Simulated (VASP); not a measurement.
# Moments of LaCrGe3 against U, part 2 of 2

How do the moments of LaCrGe3 change with U? The starting structure is a measured crystal structure from the Crystallography Open Database. The reference starts from ferromagnetic moments.

VASP 6.6.1.

Results so far: PBEsol 1.58 μB on Cr; PBEsol+U (Cr d 2 eV) 2.79 μB on Cr.

## (4) Run with PBEsol+U (Cr d 4 eV)

Level of this step: PBEsol, DFT+U (Cr d 4 eV), spin-polarised from a ferromagnetic start; plane waves and PAW (La, Ge_d, Cr_pv) (VASP).

Against step 2 the input has LDAU = .TRUE., LDAUTYPE = 2, LDAUL = -1 -1 2, LDAUU = 0 0 4, LDAUJ = 0 0 0, LDAUPRINT = 1 and LASPH = .TRUE..

INCAR reads:

```
SYSTEM = LaCrGe3
PREC = Accurate
ENCUT = 400
EDIFF = 1E-06
NELM = 150
ISMEAR = 1
SIGMA = 0.15
LREAL = .FALSE.
ALGO = Normal
GGA = PS
NBANDS = 85
ISPIN = 2
MAGMOM = 0 0 0 0 0 0 0 0 3 3
LDAU = .TRUE.
LDAUTYPE = 2
LDAUL = -1 -1 2
LDAUU = 0 0 4
LDAUJ = 0 0 0
LDAUPRINT = 1
LASPH = .TRUE.
LMAXMIX = 6
AMIX = 0.2
BMIX = 1E-04
AMIX_MAG = 0.8
BMIX_MAG = 1E-04
LORBIT = 11
LWAVE = .FALSE.
LCHARG = .FALSE.
KPAR = 8
```

POSCAR reads:

```
LaCrGe3
1.0
    6.2004000000      0.0000000000      0.0000000000
   -3.1002000000      5.3697039136      0.0000000000
    0.0000000000      0.0000000000      5.7660000000
La Ge Cr
2 6 2
Direct
    0.6666666667      0.3333333333      0.2500000000
    0.3333333333      0.6666666667      0.7500000000
    0.3866999999      0.1933499999      0.7500000000
    0.1933499999      0.8066500001      0.2500000000
    0.8066500001      0.6133000001      0.7500000000
    0.6133000001      0.8066500001      0.2500000000
    0.8066500001      0.1933499999      0.7500000000
    0.1933499999      0.3866999999      0.2500000000
    0.0000000000      0.0000000000      0.5000000000
    0.0000000000      0.0000000000      0.0000000000
```

KPOINTS reads:

```
Automatic mesh
0
Gamma
6 6 6
0 0 0
```

Potentials, in the order of the species: La, Ge_d and Cr_pv (PBE family, release 64).

Command:

```bash
> mpirun -np 8 vasp_std
```

Output:

```text
[... set-up lines as in an earlier step ...]
 entering main loop
       N       E                     dE             d eps       ncg     rms          rms(c)
DAV:   1     0.160780721904E+04    0.16078E+04   -0.43945E+04 11035   0.319E+03
DAV:   2     0.391824141522E+03   -0.12160E+04   -0.11228E+04  9544   0.868E+02
DAV:   3     0.448692964365E+01   -0.38734E+03   -0.36031E+03  9656   0.279E+02
DAV:   4    -0.581458775994E+02   -0.62633E+02   -0.58623E+02 13141   0.107E+02
[...]
DAV:  21    -0.590253439024E+02   -0.29908E-05   -0.19473E-05 12352   0.187E-02    0.906E-03
DAV:  22    -0.590253465615E+02   -0.26591E-05   -0.87434E-06 11944   0.125E-02    0.391E-03
DAV:  23    -0.590253466770E+02   -0.11552E-06   -0.85567E-07  7360   0.564E-03
   1 F= -.59025347E+02 E0= -.59024971E+02  d E =-.112582E-02  mag=     5.5371
```

Run time: 3.5 min. Hardware: 8 MPI ranks of AMD EPYC 7R43, shared host; peak memory 4.8 GiB; 28 min of CPU time.

From OUTCAR (step 4):

```text
  Total        1.7798966      1.7798966      6.4753899     -0.0000000      0.0000000      0.0000000
  in kB       14.8545897     14.8545897     54.0420505     -0.0000000      0.0000000      0.0000000
  external PRESSURE =      27.9170766 kB  Pullay stress =       0.0000000 kB

 POSITION                                       TOTAL-FORCE (eV/Angst)
 -----------------------------------------------------------------------------------
      3.10020      1.78990      1.44150        -0.000000     -0.000000      0.000000
     -0.00000      3.57980      4.32450        -0.000000     -0.000000      0.000000
      1.79827      1.03823      4.32450         0.612032      0.353357     -0.000000
     -1.30193      4.33147      1.44150         0.612032     -0.353357      0.000000
      3.10020      3.29324      4.32450        -0.000000     -0.706714      0.000000
      1.30193      4.33147      1.44150        -0.612032     -0.353357      0.000000
      4.40213      1.03823      4.32450        -0.612032      0.353357      0.000000
     -0.00000      2.07646      1.44150        -0.000000      0.706714     -0.000000
      0.00000      0.00000      2.88300        -0.000000     -0.000000      0.000000
      0.00000      0.00000      0.00000        -0.000000     -0.000000      0.000000
 -----------------------------------------------------------------------------------
    total drift:                               -0.000000      0.000000      0.000000

  FREE ENERGIE OF THE ION-ELECTRON SYSTEM (eV)
  ---------------------------------------------------
  free  energy   TOTEN  =       -59.0253466770 eV

  energy  without entropy=      -59.0242208570  energy(sigma->0) =      -59.02497140

 magnetization (x)
# of ion       s       p       d       f       tot
--------------------------------------------------
    1       -0.006  -0.010  -0.091  -0.043  -0.149
    2       -0.006  -0.010  -0.091  -0.043  -0.149
    3       -0.021  -0.098   0.008   0.000  -0.111
    4       -0.021  -0.098   0.008   0.000  -0.111
    5       -0.021  -0.098   0.008   0.000  -0.111
    6       -0.021  -0.098   0.008   0.000  -0.111
    7       -0.021  -0.098   0.008   0.000  -0.111
    8       -0.021  -0.098   0.008   0.000  -0.111
    9        0.020   0.035   3.378   0.000   3.434
   10        0.020   0.035   3.378   0.000   3.434
--------------------------------------------------
tot         -0.095  -0.539   6.622  -0.087   5.902

[... 2 parts as in an earlier step ...]

[... 1 further part left out ...]
[key lines of the parts left out:]
E-fermi :   8.5090
```

PBEsol+U (Cr d 4 eV): the moments inside the Cr spheres have a mean size of 3.43 μB, and the cell carries 5.54 μB, with no gap.

## (5) Run with PBEsol+U (Cr d 6 eV)

Against step 2 the input has LDAU = .TRUE., LDAUTYPE = 2, LDAUL = -1 -1 2, LDAUU = 0 0 6, LDAUJ = 0 0 0, LDAUPRINT = 1 and LASPH = .TRUE..

INCAR: that of step 4 with these lines changed.

```diff
@@ -16,3 +16,3 @@
 LDAUL = -1 -1 2
-LDAUU = 0 0 4
+LDAUU = 0 0 6
 LDAUJ = 0 0 0
```

POSCAR is that of step 4.

KPOINTS is that of step 4.

Command:

```bash
> mpirun -np 8 vasp_std
```

Output:

```text
[... set-up lines as in an earlier step ...]
 entering main loop
       N       E                     dE             d eps       ncg     rms          rms(c)
DAV:   1     0.161184103229E+04    0.16118E+04   -0.43963E+04 11030   0.319E+03
DAV:   2     0.395057313973E+03   -0.12168E+04   -0.11234E+04  9544   0.868E+02
DAV:   3     0.800095982702E+01   -0.38706E+03   -0.36007E+03  9672   0.279E+02
DAV:   4    -0.541455785982E+02   -0.62147E+02   -0.58091E+02 13109   0.107E+02
[...]
DAV:  21    -0.567541707569E+02   -0.31375E-06   -0.30832E-05 14256   0.279E-02    0.905E-03
DAV:  22    -0.567541718873E+02   -0.11305E-05   -0.62467E-06 11496   0.101E-02    0.539E-03
DAV:  23    -0.567541721637E+02   -0.27636E-06   -0.10880E-06  7576   0.530E-03
   1 F= -.56754172E+02 E0= -.56754972E+02  d E =0.239930E-02  mag=     6.2861
```

It took 3.6 min on 8 MPI ranks; peak memory 4.8 GiB.

From OUTCAR (step 5):

```text
  Total        4.7492162      4.7492162      9.2375056      0.0000000      0.0000000      0.0000000
  in kB       39.6358191     39.6358191     77.0940057      0.0000000      0.0000000      0.0000000
  external PRESSURE =      52.1218813 kB  Pullay stress =       0.0000000 kB

 POSITION                                       TOTAL-FORCE (eV/Angst)
 -----------------------------------------------------------------------------------
      3.10020      1.78990      1.44150         0.000000      0.000000      0.000000
     -0.00000      3.57980      4.32450         0.000000     -0.000000      0.000000
      1.79827      1.03823      4.32450         0.978319      0.564833      0.000000
     -1.30193      4.33147      1.44150         0.978319     -0.564833      0.000000
      3.10020      3.29324      4.32450         0.000000     -1.129666      0.000000
      1.30193      4.33147      1.44150        -0.978319     -0.564833     -0.000000
      4.40213      1.03823      4.32450        -0.978319      0.564833      0.000000
     -0.00000      2.07646      1.44150        -0.000000      1.129666     -0.000000
      0.00000      0.00000      2.88300         0.000000      0.000000      0.000000
      0.00000      0.00000      0.00000         0.000000      0.000000      0.000000
 -----------------------------------------------------------------------------------
    total drift:                               -0.000000      0.000000      0.000000

  FREE ENERGIE OF THE ION-ELECTRON SYSTEM (eV)
  ---------------------------------------------------
  free  energy   TOTEN  =       -56.7541721637 eV

  energy  without entropy=      -56.7565714591  energy(sigma->0) =      -56.75497193

 magnetization (x)
# of ion       s       p       d       f       tot
--------------------------------------------------
    1       -0.006  -0.011  -0.096  -0.038  -0.151
    2       -0.006  -0.011  -0.096  -0.038  -0.151
    3       -0.020  -0.102   0.009   0.000  -0.112
    4       -0.020  -0.102   0.009   0.000  -0.112
    5       -0.020  -0.102   0.009   0.000  -0.112
    6       -0.020  -0.102   0.009   0.000  -0.112
    7       -0.020  -0.102   0.009   0.000  -0.112
    8       -0.020  -0.102   0.009   0.000  -0.112
    9        0.027   0.042   3.744   0.000   3.812
   10        0.027   0.042   3.744   0.000   3.812
--------------------------------------------------
tot         -0.077  -0.548   7.352  -0.077   6.650

[... 2 parts as in an earlier step ...]

[... 1 further part left out ...]
[key lines of the parts left out:]
E-fermi :   8.5430
```

PBEsol+U (Cr d 6 eV): the moments inside the Cr spheres have a mean size of 3.81 μB, and the cell carries 6.29 μB, with no gap.

## (6) All runs side by side

```
                 run  mean size of the moment on Cr (μB)  cell (μB)  gap on the mesh (eV)  core minutes
              PBEsol                                1.58       2.66                  none          22.5
PBEsol+U (Cr d 2 eV)                                2.79       4.48                  none          38.4
PBEsol+U (Cr d 4 eV)                                3.43       5.54                  none          27.7
PBEsol+U (Cr d 6 eV)                                3.81       6.29                  none          28.7
```

Core minutes are wall time times ranks of the run shown, on a shared host.

## (7) Results

```json
{"mean size of the moment on Cr, PBEsol": "1.58 μB", "mean size of the moment on Cr, PBEsol+U (Cr d 2 eV)": "2.79 μB", "mean size of the moment on Cr, PBEsol+U (Cr d 4 eV)": "3.43 μB", "mean size of the moment on Cr, PBEsol+U (Cr d 6 eV)": "3.81 μB"}
```

In words: In order of rising U the Cr moment is 1.58, 2.79, 3.43, 3.81 μB, and no run opens a gap in this ferromagnetic order. DFT+U can end in one of several states, and no search among them was made. LASPH is on in some of these runs and off in others, which adds a little to the differences. Orbital moments aren't included. Moments are counted inside the PAW spheres, so the part between the atoms is missing from them. The magnetic order was set by hand and not searched for; longer or canted orders weren't tried. Further runs on this material are not shown.

[Lines on the potential files, build, host, timing and source positions are cut from VASP's logs without a mark.]

[Logs are printed without paths, hosts, clocks, repeated set-up lines and the standing remarks that a program may print on its own settings, such as how far it seeks lower states.]

[Hosts, paths, dates, database ids (printed as entryN), source tags and the programs' standing remarks are cut or masked in the printed files.]
